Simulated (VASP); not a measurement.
# CeO2: structure and properties in VASP, part 7 of 11

What structure and properties does PBE + U give CeO2, and how near are they to the measured ones? The start is a cell from a database of measured crystal structures.

VASP 6.6.1, plane waves and PAW; the level of theory is named at each step.

Still holding for the runs below: DFT+U on an f shell has many metastable occupations, and no search among them was made.

So far, gap on the k-mesh (eV): step 2 (full relaxation (PBE + U)) 2.37; step 3 (second relaxation) 2.37; step 6 (density of states (PBE + U)) 2.29.

### Step 8. Volume scan with PBE + U, volume scale 0.94

Level of this step: PBE, DFT+U (Ce f 5 eV), spin-polarised from a ferromagnetic start (one magnetic atom a cell); plane waves and PAW (Ce, O) (VASP).

An equation of state needs energies on both sides of the minimum, all on one mesh and cutoff.

The input, INCAR:

```
SYSTEM = CeO2
PREC = Accurate
ENCUT = 520
EDIFF = 1E-06
NELM = 100
ISMEAR = 0
SIGMA = 0.05
LREAL = .FALSE.
ALGO = Normal
GGA = PE
NBANDS = 19
ISPIN = 2
MAGMOM = 1 0 0
LDAU = .TRUE.
LDAUTYPE = 2
LDAUL = 3 -1
LDAUU = 5 0
LDAUJ = 0 0
LDAUPRINT = 1
LASPH = .TRUE.
LMAXMIX = 6
LORBIT = 11
LWAVE = .FALSE.
LCHARG = .FALSE.
KPAR = 2
ISIF = 2
```

The input, POSCAR:

```
CeO2
1.0
    0.0000000000      2.6944330596      2.6944330596
    2.6944330596      0.0000000000      2.6944330596
    2.6944330596      2.6944330596      0.0000000000
Ce O
1 2
Direct
    0.0000000000      0.0000000000      0.0000000000
    0.2500000000      0.2500000000      0.2500000000
    0.7500000000      0.7500000000      0.7500000000
```

The input, KPOINTS:

```
Automatic mesh
0
Gamma
6 6 6
0 0 0
```

PAW data sets: Ce and O (PBE family, release 64).

On the command line:

```sh
$ mpirun -np 2 vasp_std
```

The log of the run:

```text
[... set-up lines as in an earlier step ...]
 entering main loop
       N       E                     dE             d eps       ncg     rms          rms(c)
DAV:   1     0.245484146392E+03    0.24548E+03   -0.10977E+04  1264   0.161E+03
DAV:   2     0.610063999425E+01   -0.23938E+03   -0.20957E+03  1657   0.297E+02
DAV:   3    -0.296672220401E+02   -0.35768E+02   -0.32993E+02  1417   0.149E+02
DAV:   4    -0.308518909125E+02   -0.11847E+01   -0.11832E+01  1948   0.257E+01
DAV:   5    -0.309071406258E+02   -0.55250E-01   -0.55237E-01  1960   0.457E+00    0.276E+01
DAV:   6    -0.245358962072E+02    0.63712E+01   -0.49626E+01  1912   0.477E+01    0.102E+01
DAV:   7    -0.245044475119E+02    0.31449E-01   -0.84275E+00  1717   0.378E+01    0.134E+01
DAV:   8    -0.242301351457E+02    0.27431E+00   -0.90768E-01  1953   0.102E+01    0.632E+00
DAV:   9    -0.243415811879E+02   -0.11145E+00   -0.90955E-01  1775   0.115E+01    0.464E+00
DAV:  10    -0.242600851477E+02    0.81496E-01   -0.13283E-01  1820   0.443E+00    0.261E+00
DAV:  11    -0.242535784073E+02    0.65067E-02   -0.12048E-02  1853   0.918E-01    0.233E+00
DAV:  12    -0.242250799868E+02    0.28498E-01   -0.95502E-02  1552   0.444E+00    0.271E-01
DAV:  13    -0.242257533756E+02   -0.67339E-03   -0.75537E-03  1838   0.565E-01    0.230E-01
DAV:  14    -0.242255855691E+02    0.16781E-03   -0.32756E-04  1747   0.115E-01    0.176E-01
DAV:  15    -0.242255776912E+02    0.78779E-05   -0.16078E-03  1530   0.304E-01    0.170E-01
DAV:  16    -0.242255552115E+02    0.22480E-04   -0.16188E-04  2190   0.726E-02    0.195E-01
DAV:  17    -0.242253968854E+02    0.15833E-03   -0.17277E-04  1360   0.161E-01    0.109E-01
DAV:  18    -0.242253448815E+02    0.52004E-04   -0.52342E-05  2073   0.919E-02    0.524E-02
DAV:  19    -0.242253244698E+02    0.20412E-04   -0.45594E-05  1776   0.789E-02    0.209E-02
DAV:  20    -0.242253223143E+02    0.21556E-05   -0.82601E-06  1901   0.328E-02    0.368E-03
DAV:  21    -0.242253221776E+02    0.13667E-06   -0.35365E-07   713   0.629E-03
   1 F= -.24225322E+02 E0= -.24225322E+02  d E =-.102271E-15  mag=     0.0000
```

It took 42 s on 2 MPI ranks of AMD EPYC 7R43, shared host; peak memory 0.31 GiB; 83 s of CPU time.

OUTCAR, selected parts (step 8):

```text
   ENCUT  =  520.0 eV  38.22 Ry    6.18 a.u.   7.09  7.09  7.09*2*pi/ulx,y,z

   NELECT =      24.0000    total number of electrons

atom =   1  type =  1  l = 3

 onsite density matrix

spin component  1

  0.0406  0.0000  0.0102 -0.0000  0.0000 -0.0000 -0.0000
  0.0000  0.1410  0.0000 -0.0000  0.0000 -0.0000  0.0000
  0.0102  0.0000  0.0353  0.0000  0.0000 -0.0000  0.0000
 -0.0000 -0.0000  0.0000  0.0485 -0.0000 -0.0000 -0.0000
  0.0000  0.0000  0.0000 -0.0000  0.0353 -0.0000 -0.0102
 -0.0000 -0.0000 -0.0000 -0.0000 -0.0000  0.0274  0.0000
 -0.0000  0.0000  0.0000 -0.0000 -0.0102  0.0000  0.0406

spin component  2

  0.0406  0.0000  0.0102 -0.0000  0.0000 -0.0000 -0.0000
  0.0000  0.1410  0.0000 -0.0000  0.0000 -0.0000  0.0000
  0.0102  0.0000  0.0353  0.0000  0.0000 -0.0000  0.0000
 -0.0000 -0.0000  0.0000  0.0485 -0.0000 -0.0000 -0.0000
  0.0000  0.0000  0.0000 -0.0000  0.0353 -0.0000 -0.0102
 -0.0000 -0.0000 -0.0000 -0.0000 -0.0000  0.0273  0.0000
 -0.0000  0.0000  0.0000 -0.0000 -0.0102  0.0000  0.0406

 occupancies and eigenvectors

  o =  0.0273  v =  0.0000  0.0000  0.0000  0.0000  0.0000  0.0000  0.0000  0.0003 -0.0000 -0.0004  0.0000  0.0005  1.0000  0.0004      0.0000  0.0000  0.0000  0.0000  0.0000  0.0000  0.0000  0.0000  0.0000  0.0000  0.0000  0.0000  0.0000  0.0000
  o =  0.0273  v =  0.0000  0.0000  0.0000  0.0000  0.0000  0.0000  0.0000  0.0014 -0.0000 -0.0019  0.0000  0.7906 -0.0007  0.6124      0.0000  0.0000  0.0000  0.0000  0.0000  0.0000  0.0000  0.0000  0.0000  0.0000  0.0000  0.0000  0.0000  0.0000
  o =  0.0273  v =  0.0000  0.0000  0.0000  0.0000  0.0000  0.0000  0.0000 -0.6124 -0.0000  0.7906 -0.0000  0.0019  0.0005  0.0014      0.0000  0.0000  0.0000  0.0000  0.0000  0.0000  0.0000  0.0000  0.0000  0.0000  0.0000  0.0000  0.0000  0.0000
  o =  0.0274  v =  0.0003  0.0000 -0.0003  0.0000  0.0004  1.0000  0.0003  0.0000  0.0000  0.0000  0.0000  0.0000  0.0000  0.0000      0.0000  0.0000  0.0000  0.0000  0.0000  0.0000  0.0000  0.0000  0.0000  0.0000  0.0000  0.0000  0.0000  0.0000
  o =  0.0274  v = -0.0013  0.0000  0.0017  0.0000 -0.7906  0.0005 -0.6124  0.0000  0.0000  0.0000  0.0000  0.0000  0.0000  0.0000      0.0000  0.0000  0.0000  0.0000  0.0000  0.0000  0.0000  0.0000  0.0000  0.0000  0.0000  0.0000  0.0000  0.0000
  o =  0.0274  v =  0.6124 -0.0000 -0.7906  0.0000 -0.0017 -0.0004 -0.0013  0.0000  0.0000  0.0000  0.0000  0.0000  0.0000  0.0000      0.0000  0.0000  0.0000  0.0000  0.0000  0.0000  0.0000  0.0000  0.0000  0.0000  0.0000  0.0000  0.0000  0.0000
  o =  0.0485  v =  0.0000  0.0000  0.0000  0.0000  0.0000  0.0000  0.0000 -0.7906  0.0000 -0.6124 -0.0007  0.0007  0.0000 -0.0009      0.0000  0.0000  0.0000  0.0000  0.0000  0.0000  0.0000  0.0000  0.0000  0.0000  0.0000  0.0000  0.0000  0.0000
  o =  0.0485  v =  0.0000  0.0000  0.0000  0.0000  0.0000  0.0000  0.0000 -0.0009  0.0000 -0.0007 -0.0053 -0.6124 -0.0000  0.7906      0.0000  0.0000  0.0000  0.0000  0.0000  0.0000  0.0000  0.0000  0.0000  0.0000  0.0000  0.0000  0.0000  0.0000
  o =  0.0485  v =  0.0000  0.0000  0.0000  0.0000  0.0000  0.0000  0.0000  0.0006  0.0000  0.0004 -1.0000  0.0032  0.0000 -0.0042      0.0000  0.0000  0.0000  0.0000  0.0000  0.0000  0.0000  0.0000  0.0000  0.0000  0.0000  0.0000  0.0000  0.0000
  o =  0.0485  v =  0.7906  0.0000  0.6124  0.0011 -0.0010 -0.0000  0.0013  0.0000  0.0000  0.0000  0.0000  0.0000  0.0000  0.0000      0.0000  0.0000  0.0000  0.0000  0.0000  0.0000  0.0000  0.0000  0.0000  0.0000  0.0000  0.0000  0.0000  0.0000
  o =  0.0485  v =  0.0013  0.0000  0.0010  0.0010  0.6124 -0.0000 -0.7906  0.0000  0.0000  0.0000  0.0000  0.0000  0.0000  0.0000      0.0000  0.0000  0.0000  0.0000  0.0000  0.0000  0.0000  0.0000  0.0000  0.0000  0.0000  0.0000  0.0000  0.0000
  o =  0.0485  v = -0.0008  0.0000 -0.0007  1.0000 -0.0006 -0.0000  0.0008  0.0000  0.0000  0.0000  0.0000  0.0000  0.0000  0.0000      0.0000  0.0000  0.0000  0.0000  0.0000  0.0000  0.0000  0.0000  0.0000  0.0000  0.0000  0.0000  0.0000  0.0000
  o =  0.1410  v =  0.0000  0.0000  0.0000  0.0000  0.0000  0.0000  0.0000 -0.0000  1.0000  0.0000  0.0000  0.0000 -0.0000  0.0000      0.0000  0.0000  0.0000  0.0000  0.0000  0.0000  0.0000  0.0000  0.0000  0.0000  0.0000  0.0000  0.0000  0.0000
  o =  0.1410  v =  0.0000 -1.0000 -0.0000  0.0000 -0.0000 -0.0000 -0.0000  0.0000  0.0000  0.0000  0.0000  0.0000  0.0000  0.0000      0.0000  0.0000  0.0000  0.0000  0.0000  0.0000  0.0000  0.0000  0.0000  0.0000  0.0000  0.0000  0.0000  0.0000

 E-fermi :   5.9576

 spin component 1
 k-point     1 :       0.0000    0.0000    0.0000
  band No.  band energies     occupation
    ...
      8       1.6720      1.00000
      9       1.6720      1.00000
     10       5.3044      1.00000
     11       5.3044      1.00000
     12       5.3044      1.00000
     13       8.5106      0.00000
     14       8.8185      0.00000
     15       8.8185      0.00000
     16       8.8185      0.00000
     17       9.2355      0.00000
    ...

 k-point     2 :       0.1667    0.0000    0.0000
  band No.  band energies     occupation
    ...
      8       1.9305      1.00000
      9       2.3855      1.00000
     10       5.0150      1.00000
     11       5.1568      1.00000
     12       5.1568      1.00000
     13       8.5400      0.00000
     14       8.7721      0.00000
     15       8.7721      0.00000
     16       8.8208      0.00000
     17       9.0353      0.00000
    ...

  Total        3.1668178      3.1668178      3.1668178      0.0000000      0.0000000     -0.0000000
  in kB      129.6884990    129.6884990    129.6884990      0.0000000      0.0000000     -0.0000000
  external PRESSURE =     129.6884990 kB  Pullay stress =       0.0000000 kB

 POSITION                                       TOTAL-FORCE (eV/Angst)
 -----------------------------------------------------------------------------------
      0.00000      0.00000      0.00000        -0.000000     -0.000000      0.000000
      1.34722      1.34722      1.34722         0.000000      0.000000     -0.000000
      4.04165      4.04165      4.04165         0.000000      0.000000      0.000000
 -----------------------------------------------------------------------------------
    total drift:                                0.000000      0.000000      0.000000

  FREE ENERGIE OF THE ION-ELECTRON SYSTEM (eV)
  ---------------------------------------------------
  free  energy   TOTEN  =       -24.2253221776 eV

  energy  without entropy=      -24.2253221776  energy(sigma->0) =      -24.22532218

 magnetization (x)
# of ion       s       p       d       f       tot
--------------------------------------------------
    1        0.000   0.000   0.000   0.000   0.000
    2       -0.000  -0.000   0.000   0.000  -0.000
    3       -0.000  -0.000   0.000   0.000  -0.000
--------------------------------------------------
tot          0.000  -0.000   0.000   0.000   0.000

[... 4 parts as in an earlier step ...]

[... 14 further parts left out ...]
```

The scan keeps the cell's shape and the fractional positions fixed.

Numbers from this step:

```yaml
free_energy_toten: -24.23 eV
fermi_energy: 5.958 eV
pressure: 12.97 GPa
valence_top_at_k: 0.5, 0.3333, 0.1667
conduction_bottom_at_k: 0.5, 0, 0
least_direct_gap_at_k: -0.3333, 0.1667, 0
gap_on_the_k_mesh: 2.594 eV
least_direct_gap_on_the_k_mesh: 2.752 eV
```

The pressure here is 12.97 GPa.

### Step 9. Volume scan with PBE + U, volume scale 0.96

INCAR is that of step 8.

The input, POSCAR:

```
CeO2
1.0
    0.0000000000      2.7134085655      2.7134085655
    2.7134085655      0.0000000000      2.7134085655
    2.7134085655      2.7134085655      0.0000000000
Ce O
1 2
Direct
    0.0000000000      0.0000000000      0.0000000000
    0.2500000000      0.2500000000      0.2500000000
    0.7500000000      0.7500000000      0.7500000000
```

KPOINTS is that of step 8.

On the command line:

```sh
$ mpirun -np 2 vasp_std
```

The log of the run:

```text
[... set-up lines as in an earlier step ...]
 entering main loop
       N       E                     dE             d eps       ncg     rms          rms(c)
DAV:   1     0.251017262367E+03    0.25102E+03   -0.10926E+04  1264   0.159E+03
DAV:   2     0.758722847312E+01   -0.24343E+03   -0.21106E+03  1584   0.300E+02
DAV:   3    -0.297156892954E+02   -0.37303E+02   -0.33312E+02  1438   0.148E+02
DAV:   4    -0.309368604572E+02   -0.12212E+01   -0.12197E+01  1934   0.255E+01
DAV:   5    -0.309913650469E+02   -0.54505E-01   -0.54485E-01  1941   0.460E+00    0.263E+01
DAV:   6    -0.246544896455E+02    0.63369E+01   -0.50341E+01  1907   0.473E+01    0.101E+01
DAV:   7    -0.246246845452E+02    0.29805E-01   -0.91927E+00  1754   0.402E+01    0.130E+01
DAV:   8    -0.243368974005E+02    0.28779E+00   -0.88439E-01  1935   0.940E+00    0.724E+00
DAV:   9    -0.244509296843E+02   -0.11403E+00   -0.14832E+00  1683   0.142E+01    0.541E+00
DAV:  10    -0.243084362352E+02    0.14249E+00   -0.27108E-01  1852   0.650E+00    0.233E+00
DAV:  11    -0.243095021146E+02   -0.10659E-02   -0.17680E-02  1608   0.876E-01    0.229E+00
DAV:  12    -0.242813933052E+02    0.28109E-01   -0.58973E-02  1504   0.359E+00    0.273E-01
DAV:  13    -0.242816448363E+02   -0.25153E-03   -0.14979E-02  1837   0.924E-01    0.187E-01
DAV:  14    -0.242815383646E+02    0.10647E-03   -0.78150E-04  1929   0.239E-01    0.137E-01
DAV:  15    -0.242818291343E+02   -0.29077E-03   -0.59884E-04  1474   0.335E-01    0.198E-01
DAV:  16    -0.242817961340E+02    0.33000E-04   -0.55702E-04  1772   0.143E-01    0.196E-01
DAV:  17    -0.242815800798E+02    0.21605E-03   -0.14695E-04  1491   0.159E-01    0.128E-01
DAV:  18    -0.242814258919E+02    0.15419E-03   -0.28059E-04  1512   0.231E-01    0.250E-02
DAV:  19    -0.242814278072E+02   -0.19153E-05   -0.24211E-05  1832   0.286E-02    0.237E-02
DAV:  20    -0.242814232564E+02    0.45508E-05   -0.10620E-05  1602   0.456E-02    0.502E-03
DAV:  21    -0.242814233810E+02   -0.12459E-06   -0.16806E-06  1128   0.144E-02
   1 F= -.24281423E+02 E0= -.24281423E+02  d E =-.255631E-18  mag=    -0.0000
```

Run time: 51 s. Hardware: 2 MPI ranks; peak memory 0.35 GiB; 1.7 min of CPU time.

Parts of OUTCAR (step 9):

```text
   ENCUT  =  520.0 eV  38.22 Ry    6.18 a.u.   7.13  7.13  7.13*2*pi/ulx,y,z

   NELECT =      24.0000    total number of electrons

atom =   1  type =  1  l = 3

 onsite density matrix

spin component  1

  0.0398  0.0000  0.0103 -0.0000  0.0000 -0.0000 -0.0000
  0.0000  0.1399 -0.0000 -0.0000 -0.0000 -0.0000 -0.0000
  0.0103 -0.0000  0.0345  0.0000 -0.0000  0.0000 -0.0000
 -0.0000 -0.0000  0.0000  0.0478  0.0000  0.0000 -0.0000
  0.0000 -0.0000 -0.0000  0.0000  0.0345 -0.0000 -0.0103
 -0.0000 -0.0000  0.0000  0.0000 -0.0000  0.0266  0.0000
 -0.0000 -0.0000 -0.0000 -0.0000 -0.0103  0.0000  0.0398

spin component  2

 occupancies and eigenvectors

  o =  0.0266  v = -0.0013  0.0000  0.0016  0.0000  0.0004 -1.0000  0.0003  0.0000  0.0000  0.0000  0.0000  0.0000  0.0000  0.0000      0.0000  0.0000  0.0000  0.0000  0.0000  0.0000  0.0000  0.0000  0.0000  0.0000  0.0000  0.0000  0.0000  0.0000
  o =  0.0266  v =  0.6123  0.0000 -0.7905  0.0000 -0.0071 -0.0021 -0.0055  0.0000  0.0000  0.0000  0.0000  0.0000  0.0000  0.0000      0.0000  0.0000  0.0000  0.0000  0.0000  0.0000  0.0000  0.0000  0.0000  0.0000  0.0000  0.0000  0.0000  0.0000
  o =  0.0266  v =  0.0055  0.0000 -0.0071 -0.0000  0.7905  0.0005  0.6123  0.0000  0.0000  0.0000  0.0000  0.0000  0.0000  0.0000      0.0000  0.0000  0.0000  0.0000  0.0000  0.0000  0.0000  0.0000  0.0000  0.0000  0.0000  0.0000  0.0000  0.0000
  o =  0.0266  v =  0.0000  0.0000  0.0000  0.0000  0.0000  0.0000  0.0000 -0.0023 -0.0000  0.0029  0.0000 -0.0005 -1.0000 -0.0004      0.0000  0.0000  0.0000  0.0000  0.0000  0.0000  0.0000  0.0000  0.0000  0.0000  0.0000  0.0000  0.0000  0.0000
  o =  0.0266  v =  0.0000  0.0000  0.0000  0.0000  0.0000  0.0000  0.0000  0.6124  0.0000 -0.7906  0.0000 -0.0032 -0.0037 -0.0025      0.0000  0.0000  0.0000  0.0000  0.0000  0.0000  0.0000  0.0000  0.0000  0.0000  0.0000  0.0000  0.0000  0.0000
  o =  0.0266  v =  0.0000  0.0000  0.0000  0.0000  0.0000  0.0000  0.0000  0.0025  0.0000 -0.0032  0.0000  0.7906 -0.0006  0.6124      0.0000  0.0000  0.0000  0.0000  0.0000  0.0000  0.0000  0.0000  0.0000  0.0000  0.0000  0.0000  0.0000  0.0000
  o =  0.0478  v = -0.0033  0.0000 -0.0026 -0.9999 -0.0062 -0.0000  0.0080  0.0000  0.0000  0.0000  0.0000  0.0000  0.0000  0.0000      0.0000  0.0000  0.0000  0.0000  0.0000  0.0000  0.0000  0.0000  0.0000  0.0000  0.0000  0.0000  0.0000  0.0000
  o =  0.0478  v =  0.1347  0.0000  0.1044  0.0093 -0.6034 -0.0000  0.7790  0.0000  0.0000  0.0000  0.0000  0.0000  0.0000  0.0000      0.0000  0.0000  0.0000  0.0000  0.0000  0.0000  0.0000  0.0000  0.0000  0.0000  0.0000  0.0000  0.0000  0.0000
  o =  0.0478  v = -0.7790  0.0000 -0.6034  0.0058 -0.1043 -0.0000  0.1347  0.0000  0.0000  0.0000  0.0000  0.0000  0.0000  0.0000      0.0000  0.0000  0.0000  0.0000  0.0000  0.0000  0.0000  0.0000  0.0000  0.0000  0.0000  0.0000  0.0000  0.0000
  o =  0.0478  v =  0.0000  0.0000  0.0000  0.0000  0.0000  0.0000  0.0000 -0.0029  0.0000 -0.0023 -0.9999 -0.0066 -0.0000  0.0086      0.0000  0.0000  0.0000  0.0000  0.0000  0.0000  0.0000  0.0000  0.0000  0.0000  0.0000  0.0000  0.0000  0.0000
  o =  0.0478  v =  0.0000  0.0000  0.0000  0.0000  0.0000  0.0000  0.0000  0.0538 -0.0000  0.0417  0.0106 -0.6109  0.0000  0.7887      0.0000  0.0000  0.0000  0.0000  0.0000  0.0000  0.0000  0.0000  0.0000  0.0000  0.0000  0.0000  0.0000  0.0000
  o =  0.0478  v =  0.0000  0.0000  0.0000  0.0000  0.0000  0.0000  0.0000 -0.7887  0.0000 -0.6109  0.0044 -0.0416 -0.0000  0.0537      0.0000  0.0000  0.0000  0.0000  0.0000  0.0000  0.0000  0.0000  0.0000  0.0000  0.0000  0.0000  0.0000  0.0000
  o =  0.1399  v =  0.0000  1.0000  0.0000 -0.0000  0.0000  0.0000 -0.0000  0.0000  0.0000  0.0000  0.0000  0.0000  0.0000  0.0000      0.0000  0.0000  0.0000  0.0000  0.0000  0.0000  0.0000  0.0000  0.0000  0.0000  0.0000  0.0000  0.0000  0.0000
  o =  0.1399  v =  0.0000  0.0000  0.0000  0.0000  0.0000  0.0000  0.0000  0.0000  1.0000  0.0000  0.0000 -0.0000 -0.0000  0.0000      0.0000  0.0000  0.0000  0.0000  0.0000  0.0000  0.0000  0.0000  0.0000  0.0000  0.0000  0.0000  0.0000  0.0000

 E-fermi :   5.7584

 spin component 1
 k-point     1 :       0.0000    0.0000    0.0000
  band No.  band energies     occupation
    ...
      8       1.5730      1.00000
      9       1.5730      1.00000
     10       5.1087      1.00000
     11       5.1087      1.00000
     12       5.1087      1.00000
     13       8.1752      0.00000
     14       8.4969      0.00000
     15       8.4969      0.00000
     16       8.4969      0.00000
     17       8.8955      0.00000
    ...

 k-point     2 :       0.1667    0.0000    0.0000
  band No.  band energies     occupation
    ...
      8       1.8235      1.00000
      9       2.2568      1.00000
     10       4.8198      1.00000
     11       4.9633      1.00000
     12       4.9633      1.00000
     13       8.2048      0.00000
     14       8.4536      0.00000
     15       8.4536      0.00000
     16       8.4992      0.00000
     17       8.6999      0.00000
    ...

  Total        2.0385026      2.0385026      2.0385026     -0.0000000      0.0000000     -0.0000000
  in kB       81.7421918     81.7421918     81.7421918     -0.0000000      0.0000000     -0.0000000
  external PRESSURE =      81.7421918 kB  Pullay stress =       0.0000000 kB

 POSITION                                       TOTAL-FORCE (eV/Angst)
 -----------------------------------------------------------------------------------
      0.00000      0.00000      0.00000         0.000000     -0.000000     -0.000000
      1.35670      1.35670      1.35670         0.000000      0.000000      0.000000
      4.07011      4.07011      4.07011        -0.000000     -0.000000     -0.000000
 -----------------------------------------------------------------------------------
    total drift:                                0.000000     -0.000000      0.000000

  FREE ENERGIE OF THE ION-ELECTRON SYSTEM (eV)
  ---------------------------------------------------
  free  energy   TOTEN  =       -24.2814233810 eV

  energy  without entropy=      -24.2814233810  energy(sigma->0) =      -24.28142338

 magnetization (x)
# of ion       s       p       d       f       tot
--------------------------------------------------
    1       -0.000  -0.000  -0.000  -0.000  -0.000
    2       -0.000   0.000   0.000   0.000   0.000
    3       -0.000   0.000   0.000   0.000   0.000
--------------------------------------------------
tot         -0.000   0.000  -0.000  -0.000  -0.000

[... 4 parts as in an earlier step ...]

[... 14 further parts left out ...]
```

Numbers from this step:

| Quantity | Value |
| --- | --- |
| free energy (TOTEN) | -24.28 eV |
| Fermi energy | 5.758 eV |
| pressure | 8.174 GPa |
| gap on the k-mesh | 2.517 eV |
| least direct gap on the k-mesh | 2.671 eV |

The pressure falls from 12.97 to 8.17 GPa.

The run ends at a pressure of 8.17 GPa.

(Continued in part 8 of 11.)

[Lines on the potential files, build, host, timing and source positions are cut from VASP's logs without a mark.]

[Logs are printed without paths, hosts, clocks, repeated set-up lines and the standing remarks that a program may print on its own settings, such as how far it seeks lower states.]

[Hosts, paths, dates, database ids (printed as entryN), source tags and the programs' standing remarks are cut or masked in the printed files.]

[A measured line is paired with the nearest computed mode of its activity, which favours agreement.]

[In band tables of VASP the shares of atoms and orbitals are scaled to a sum of 1 inside the atoms' spheres.]
